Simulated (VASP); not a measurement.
# ZrAg2 (I4/mmm) in VASP: notebook

Runs on ZrAg2. Level: PBEsol. Tasks: single point.

Program: VASP 6.6.1. These are calculated values, not measurements. Logs are shortened: lines on timing, memory, paths and dates and some standing lists are left out, and cuts for length are marked.

## Step 1: The crystal as given

The structure is tetragonal, space group I4/mmm (No. 139). Conventional cell: a = 3.512 Å, b = 3.512 Å, c = 8.900 Å, α = 90.00°, β = 90.00°, γ = 90.00°. Around Zr (site symmetry 4/mmm) lie 10 Ag at 2.92 Å. Ag (site symmetry 4mm) has 5 Ag at 2.84 to 3.07 Å and 5 Zr at 2.92 Å as nearest neighbours.

The cell comes from a database or a generator and needn't be the stable form of this composition.

## Step 2: Single point, PBEsol

File INCAR:

```
SYSTEM = ZrAg2
PREC = Accurate
ENCUT = 520
EDIFF = 1E-6
ISMEAR = 0
SIGMA = 0.1
LREAL = .FALSE.
LASPH = .TRUE.
NELM = 100
ALGO = Normal
ISIF = 2
LWAVE = .FALSE.
LCHARG = .TRUE.
GGA = PS
LELF = .TRUE.
LVHAR = .TRUE.
NBANDS = 24
```

File KPOINTS:

```
Automatic mesh
0
G
  16 16 16
  0 0 0
```

File POSCAR:

```
ZrAg2
1.0
   -1.7558555149      1.7558555149      4.4501555658
    1.7558555149     -1.7558555149      4.4501555658
    1.7558555149      1.7558555149     -4.4501555658
Zr Ag
1 2
Direct
    0.0000000000      0.0000000000      0.0000000000
    0.6723394382      0.6723394382      0.0000000000
    0.3276605618      0.3276605618      0.0000000000
```

Potentials or basis: VASP PAW PBE potentials, release 64 (Zr_sv, Ag).

Started as:

```console
> cat potpaw_PBE.64/Zr_sv/POTCAR potpaw_PBE.64/Ag/POTCAR > POTCAR
> mpirun -np 1 vasp_std > vasp.out
```

OUTCAR:

```text
SYSTEM = ZrAg2
   PREC = Accurate
   ENCUT = 520
   EDIFF = 1E-6
   ISMEAR = 0
   LREAL = .FALSE.
   LASPH = .TRUE.
   NELM = 100
   ISIF = 2
   GGA = PS

 ion  position               nearest neighbor table
   1  0.000  0.000  0.000-   2 2.92   3 2.92   2 2.92   3 2.92   2 2.92   2 2.92   2 2.92   3 2.92
                             3 2.92   3 2.92
   2  0.672  0.672  0.000-   3 2.84   3 2.84   3 2.84   3 2.84   1 2.92   1 2.92   1 2.92   1 2.92
                             1 2.92   3 3.07
   3  0.328  0.328  0.000-   2 2.84   2 2.84   2 2.84   2 2.84   1 2.92   1 2.92   1 2.92   1 2.92
                             1 2.92   2 3.07

  LATTYP: Found a body centered tetragonal cell.
 ALAT       =     3.5117110298
 C/A-ratio  =     2.5344656938

  Lattice vectors:

 A1 = (  -1.7558555149,   1.7558555149,   4.4501555658)
 A2 = (   1.7558555149,  -1.7558555149,   4.4501555658)
 A3 = (   1.7558555149,   1.7558555149,  -4.4501555658)

Analysis of symmetry for initial positions (statically):
=====================================================================
 Subroutine PRICEL returns:
 Original cell was already a primitive cell.

 Routine SETGRP: Setting up the symmetry group for a
 body centered tetragonal supercell.

 Subroutine GETGRP returns: Found 16 space group operations
 (whereof 16 operations were pure point group operations)
 out of a pool of 16 trial point group operations.

The static configuration has the point symmetry D_4h.

Analysis of symmetry for dynamics (positions and initial velocities):
=====================================================================
 Subroutine PRICEL returns:
 Original cell was already a primitive cell.

 Routine SETGRP: Setting up the symmetry group for a
 body centered tetragonal supercell.

 Subroutine GETGRP returns: Found 16 space group operations
 (whereof 16 operations were pure point group operations)
 out of a pool of 16 trial point group operations.

The dynamic configuration has the point symmetry D_4h.

 Subroutine INISYM returns: Found 16 space group operations
 (whereof 16 operations are pure point group operations),
 and found     1 'primitive' translations

----------------------------------------------------------------------------------------

                                     Primitive cell

  volume of cell :      54.8798

  direct lattice vectors                    reciprocal lattice vectors
    -1.755855515  1.755855515  4.450155566     0.000000000  0.284761471  0.112355623
     1.755855515 -1.755855515  4.450155566     0.284761471  0.000000000  0.112355623
     1.755855515  1.755855515 -4.450155566     0.284761471  0.284761471  0.000000000

  length of vectors
     5.096071206  5.096071206  5.096071206     0.306125598  0.306125598  0.402713535

  position of ions in fractional coordinates (direct lattice)
     0.000000000  0.000000000  0.000000000
     0.672339438  0.672339438  0.000000000
     0.327660562  0.327660562  0.000000000

  ion indices of the primitive-cell ions
   primitive index   ion index
                 1           1
                 2           2
                 3           3

----------------------------------------------------------------------------------------

 KPOINTS: Automatic mesh

Automatic generation of k-mesh.
 Grid dimensions read from file:
 generate k-points for:   16   16   16

 Generating k-lattice:

  Cartesian coordinates                     Fractional coordinates (reciprocal lattice)
     0.000000000  0.017797592  0.007022226     0.062500000  0.000000000  0.000000000
     0.017797592  0.000000000  0.007022226     0.000000000  0.062500000  0.000000000
     0.017797592  0.017797592  0.000000000     0.000000000  0.000000000  0.062500000

  Length of vectors
     0.019132850  0.019132850  0.025169596

  Shift w.r.t. Gamma in fractional coordinates (k-lattice)
     0.000000000  0.000000000  0.000000000

 Subroutine IBZKPT returns following result:
 ===========================================

 Found    349 irreducible k-points:

 Following reciprocal coordinates:
            Coordinates               Weight
  0.000000  0.000000  0.000000      1.000000
  0.062500  0.000000  0.000000      8.000000
  0.125000  0.000000  0.000000      8.000000
  0.187500 -0.000000  0.000000      8.000000
  0.250000  0.000000  0.000000      8.000000
  0.312500  0.000000  0.000000      8.000000
[... 16 lines left out ...]
 -0.125000  0.062500  0.000000     16.000000
 -0.062500  0.062500  0.000000      4.000000
 [... further k-points ...]
   k-points           NKPTS =    349   k-points in BZ     NKDIM =    349   number of bands    NBANDS=     24
   number of dos      NEDOS =    301   number of ions     NIONS =      3
   total plane-waves  NPLWV =  64000
   dimension x,y,z NGX =    40 NGY =   40 NGZ =   40
   dimension x,y,z NGXF=    80 NGYF=   80 NGZF=   80
   ions per type =               1   2
   NGX,Y,Z   is equivalent  to a cutoff of  13.05, 13.05, 13.05 a.u.
   NGXF,Y,Z  is equivalent  to a cutoff of  26.10, 26.10, 26.10 a.u.
 SYSTEM =  ZrAg2
   PREC   = accura    normal or accurate (medium, high low for compatibility)
   ISTART =      0    job   : 0-new  1-cont  2-samecut
   ICHARG =      2    charge: 1-file 2-atom 10-const
   ISPIN  =      1    spin polarized calculation?
   LNONCOLLINEAR =      F non collinear calculations
   LSORBIT =      F    spin-orbit coupling
   LASPH  =      T    aspherical Exc in radial PAW
   ENCUT  =  520.0 eV  38.22 Ry    6.18 a.u.   9.48  9.48  9.48*2*pi/ulx,y,z
   NELM   =    100;   NELMIN=  2; NELMDL= -5     # of ELM steps
   EDIFF  = 0.1E-05   stopping-criterion for ELM
   LREAL  =      F    real-space projection
   EDIFFG = 0.1E-04   stopping-criterion for IOM
   NSW    =      0    number of steps for IOM
   IBRION =     -1    ionic relax: 0-MD 1-quasi-New 2-CG
   NFREE  =      0    steps in history (QN), initial steepest desc. (CG)
   ISIF   =      2    stress and relaxation
   ISYM   =      2    0-nonsym 1-usesym 2-fastsym
   POTIM  = 0.5000    time-step for ionic-motion
   TEBEG  =    0.0;   TEEND  =   0.0 temperature during run
   PSTRESS=    0.0 pullay stress
   NELECT =      34.0000    total number of electrons
   NUPDOWN=      -1.0000    fix difference up-down
   EMIN   =  10.00;   EMAX   =-10.00  energy-range for DOS
   EFERMI =   0.00;   METHOD = LEGACY
   ISMEAR =     0;   SIGMA  =   0.10  broadening in eV -4-tet -1-fermi 0-gaus
   EFERMI_NEDOS =   21; number of points for ismear=-14 and -15
   IALGO  =     38    algorithm
   IMIX   =      4    mixing-type and parameters
     AMIX     =   0.40;   BMIX     =  1.00
     AMIX_MAG =   1.60;   BMIX_MAG =  1.00
  volume/ion in A,a.u.               =      18.29       123.45
  Fermi-wavevector in a.u.,A,eV,Ry     =   1.395608  2.637317 26.500376  1.947723
  Thomas-Fermi vector in A             =   2.519044
   LORBIT       =      0    0 simple, 1 ext, 2 COOP (PROOUT), +10 PAW based schemes
   GGA     = PS    functional components
   LHFCALC =     F    Hartree Fock is set to
   AEXX    =    0.0000 exact exchange contribution
   IVDW    =     0    specifies the selected vdW correction
   LEPSILON=     F    determine dielectric tensor
   LRPA    =     F    only Hartree local field effects (RPA)
 non-spin polarized calculation
 Gauss-broadening in eV      SIGMA  =   0.10
  energy-cutoff  :      520.00
  volume of cell :       54.88
 maximum number of plane-waves:      1517
 NGX is ok and might be reduce to    40
   NGX = 19   NGY = 19   NGZ = 19

 number of electron      33.9999999 magnetization

 Free energy of the ion-electron system (eV)
  ---------------------------------------------------
  ext. energy  EPLUGINS =         0.00000000
  ---------------------------------------------------
  free energy    TOTEN  =       -15.99094811 eV

  energy without entropy =      -15.98377298  energy(sigma->0) =      -15.98736055

 E-fermi :   9.5187     XC(G=0): -12.1880

 val. band max:        9.5177619847   @ k =  -0.3750  -0.3750   0.1250
 cond. band min:       9.5192829639   @ k =  -0.4375   0.0625   0.0000
 fundamental gap:      0.0015209792
 Fermi energy:         9.5186768240

 k-point     1 :       0.0000    0.0000    0.0000
  band No.  band energies     occupation
      1     -39.8282      2.00000
      2     -18.0003      2.00000
      3     -17.7293      2.00000
      4     -17.7293      2.00000
      5       1.7726      2.00000
      6       3.2191      2.00000
[... 16 lines left out ...]
     23      19.2409      0.00000
     24      19.2409      0.00000

 k-point     2 :       0.0625    0.0000    0.0000
  band No.  band energies     occupation
      1     -39.8276      2.00000
      2     -17.9994      2.00000
      3     -17.7380      2.00000
      4     -17.7285      2.00000
      5       1.8426      2.00000
      6       3.2281      2.00000
[... 16 lines left out ...]
     23      18.3889      0.00000
     24      19.0194      0.00000

 k-point     3 :       0.1250    0.0000    0.0000
  band No.  band energies     occupation
      1     -39.8259      2.00000
      2     -17.9972      2.00000
      3     -17.7629      2.00000
      4     -17.7265      2.00000
      5       2.0480      2.00000
      6       3.2457      2.00000
[... 16 lines left out ...]
     23      17.1587      0.00000
     24      18.3991      0.00000

 k-point     4 :       0.1875   -0.0000    0.0000
  band No.  band energies     occupation
      1     -39.8234      2.00000
      2     -17.9937      2.00000
      3     -17.7999      2.00000
      4     -17.7234      2.00000
      5       2.3726      2.00000
      6       3.2486      2.00000
[... 16 lines left out ...]
     23      16.6389      0.00000
     24      17.9027      0.00000

 k-point     5 :       0.2500    0.0000    0.0000
  band No.  band energies     occupation
      1     -39.8204      2.00000
      2     -17.9896      2.00000
      3     -17.8431      2.00000
      4     -17.7198      2.00000
      5       2.7779      2.00000
      6       3.2109      2.00000
[... 16 lines left out ...]
     23      16.9825      0.00000
     24      17.6742      0.00000

 k-point     6 :       0.3125    0.0000    0.0000
  band No.  band energies     occupation
      1     -39.8174      2.00000
      2     -17.9856      2.00000
      3     -17.8858      2.00000
      4     -17.7161      2.00000
      5       3.1082      2.00000
      6       3.1479      2.00000
[... 16 lines left out ...]
     23      17.2004      0.00000
     24      17.9593      0.00000
[... 379 lines left out ...]
 k-point    21 :      -0.2500    0.0625    0.0000
  band No.  band energies     occupation
      1     -39.8198      2.00000
      2     -17.9883      2.00000
      3     -17.8423      2.00000
      4     -17.7284      2.00000
      5       2.7638      2.00000
      6       3.2506      2.00000
[... 16 lines left out ...]
     23      16.7736      0.00000
     24      17.4640      0.00000

 k-point    22 :      -0.1875    0.0625   -0.0000
  band No.  band energies     occupation
      1     -39.8228      2.00000
      2     -17.9924      2.00000
      3     -17.7991      2.00000
      4     -17.7321      2.00000
      5       2.3770      2.00000
      6       3.2867      2.00000
[... 16 lines left out ...]
     23      16.6164      0.00000
     24      17.6411      0.00000

 k-point    23 :      -0.1250    0.0625    0.0000
  band No.  band energies     occupation
      1     -39.8253      2.00000
      2     -17.9959      2.00000
      3     -17.7622      2.00000
      4     -17.7352      2.00000
      5       2.0750      2.00000
      6       3.2771      2.00000
[... 16 lines left out ...]
     23      17.3700      0.00000
     24      18.1448      0.00000

 k-point    24 :      -0.0625    0.0625    0.0000
  band No.  band energies     occupation
      1     -39.8270      2.00000
      2     -17.9984      2.00000
      3     -17.7377      2.00000
      4     -17.7370      2.00000
      5       1.8920      2.00000
      6       3.2477      2.00000
[... 16 lines left out ...]
     23      18.3517      0.00000
     24      18.7241      0.00000

 [... further k-points ...]
[... 5 lines left out ...]
  --------------------------------------------------------------------------------------
  -------------------------------------------------------------------------------------
  Total       -0.0429509     -0.0429509     -0.0208105      0.0000000      0.0000000     -0.0000000
  in kB       -1.2539200     -1.2539200     -0.6075466      0.0000000      0.0000000     -0.0000000
  external PRESSURE =      -1.0384622 kB  Pullay stress =       0.0000000 kB

 VOLUME and BASIS-vectors are now :
 -----------------------------------------------------------------------------
  energy-cutoff  :      520.00
  volume of cell :       54.88
      direct lattice vectors                 reciprocal lattice vectors
    -1.755855515  1.755855515  4.450155566     0.000000000  0.284761471  0.112355623
     1.755855515 -1.755855515  4.450155566     0.284761471  0.000000000  0.112355623
     1.755855515  1.755855515 -4.450155566     0.284761471  0.284761471  0.000000000

 POSITION                                       TOTAL-FORCE (eV/Angst)
 -----------------------------------------------------------------------------------
      0.00000      0.00000      0.00000         0.000000      0.000000     -0.000000
      0.00000      0.00000      5.98403        -0.000000     -0.000000      0.003807
      0.00000      0.00000      2.91628         0.000000      0.000000     -0.003807
 -----------------------------------------------------------------------------------
    total drift:                               -0.000000     -0.000000      0.000000

  FREE ENERGIE OF THE ION-ELECTRON SYSTEM (eV)
  ---------------------------------------------------
  free  energy   TOTEN  =       -15.9909481128 eV

  energy  without entropy=      -15.9837729827  energy(sigma->0) =      -15.98736055
```

Run time: 4 min. Hardware: 1 thread of Intel Xeon 6975P-C (Granite Rapids), shared host; peak memory 0.56 GiB.

Results:

- Free energy: -15.9909 eV
- Pressure: -0.1 GPa
- Largest force: 0.004 eV/Å
- Band gap on the k mesh: none (metal or under the smearing width)

Forces in eV/Å, atoms in the order of the input:
```
Zr   0.000  0.000  0.000
Ag   0.000  0.000  0.004
Ag   0.000  0.000 -0.004
```

Levels at points of the mesh, in eV from the Fermi level:
```tsv
k point	band 13	band 14	band 15	band 16	band 17	band 18	band 19	band 20	band 21	band 22
(0.00, 0.00, 0.00)	-4.99	-4.99	-4.18	-1.85	-0.23	0.71	0.71	2.35	2.79	6.76
(0.50, 0.00, 0.00)	-4.69	-4.17	-3.49	-2.37	-0.36	0.47	0.61	1.41	2.50	3.94
(0.50, 0.50, 0.00)	-4.50	-4.46	-2.74	-2.15	-0.64	0.94	0.95	2.68	3.73	4.03
(0.50, 0.50, 0.50)	-4.84	-4.70	-4.38	-3.83	-0.24	1.90	2.07	2.07	2.82	5.00
```

Caveat: the PAW data sets were made with another functional, which shifts forces and pressure a little.

## Step 3: Single point, PBEsol (the same crystal in its conventional cell)

File INCAR:

```
SYSTEM = ZrAg2
PREC     = Accurate       ! precision mode
ENCUT    = 520            ! plane-wave cutoff, eV
EDIFF    = 1E-7           ! SCF threshold, eV
ISMEAR   = 0              ! smearing method
SIGMA    = 0.1            ! smearing width, eV
LREAL    = .False.        ! projectors in reciprocal space
LASPH    = .True.         ! aspherical terms in the spheres
NELM     = 100            ! most SCF steps
ALGO     = Normal         ! electronic algorithm
ISIF     = 2              ! what is computed and relaxed
LWAVE    = .False.        ! write WAVECAR
LCHARG   = .False.        ! write CHGCAR
GGA      = PS             ! functional
NBANDS   = 43             ! bands
```

File KPOINTS:

```
Automatic mesh
0
Gamma
  10 10 4
  0 0 0
```

File POSCAR:

```
ZrAg2
1.0
    3.5117110299      0.0000000000      0.0000000000
    0.0000000000      3.5117110299      0.0000000000
    0.0000000000      0.0000000000      8.9003111316
Zr Ag
2 4
Direct
    0.0000000000      0.0000000000      0.0000000000
    0.5000000000      0.5000000000      0.5000000000
    0.5000000000      0.5000000000      0.1723394382
    0.0000000000      0.0000000000      0.3276605618
    0.0000000000      0.0000000000      0.6723394382
    0.5000000000      0.5000000000      0.8276605618
```

Potentials or basis: VASP PAW PBE potentials, release 64 (Zr_sv, Ag).

Started as:

```console
> cat potpaw_PBE.64/Zr_sv/POTCAR potpaw_PBE.64/Ag/POTCAR > POTCAR
> mpirun -np 1 vasp_std > vasp.out
```

Wall time 2 min (1 thread of Intel Xeon 6975P-C (Granite Rapids), shared host); peak memory 0.38 GiB.

It converged, with:

```yaml
Free_energy: -31.9814 eV
Pressure: -0.1 GPa
Band_gap_on_the_k_mesh: none (metal or under the smearing width)
```

Stress tensor (GPa, compression positive):
```
-0.16  0.00  0.00
 0.00 -0.16  0.00
 0.00  0.00 -0.07
```

Levels at points of the mesh, in eV from the Fermi level:
```tsv
k point	band 30	band 31	band 32	band 33	band 34	band 35	band 36	band 37	band 38	band 39
(0.00, 0.00, 0.00)	-4.18	-3.83	-1.85	-0.24	-0.23	0.71	0.71	1.90	2.07	2.07
(0.50, 0.00, 0.00)	-3.35	-2.34	-2.34	-0.91	-0.91	0.11	0.11	1.19	1.19	1.43
(0.50, 0.50, 0.00)	-2.74	-2.15	-2.15	-0.64	-0.64	0.95	0.95	0.95	0.95	2.68
(0.00, 0.00, 0.50)	-4.28	-2.71	-2.71	-0.24	-0.24	1.22	1.22	1.22	1.22	2.24
(0.50, 0.00, 0.50)	-3.49	-2.37	-2.37	-0.35	-0.35	0.47	0.47	0.61	0.61	1.41
(0.50, 0.50, 0.50)	-2.71	-1.62	-1.62	-1.62	-1.62	0.73	0.73	2.52	2.52	2.52
```

Caveat: the PAW data sets were made with another functional, which shifts forces and pressure a little.
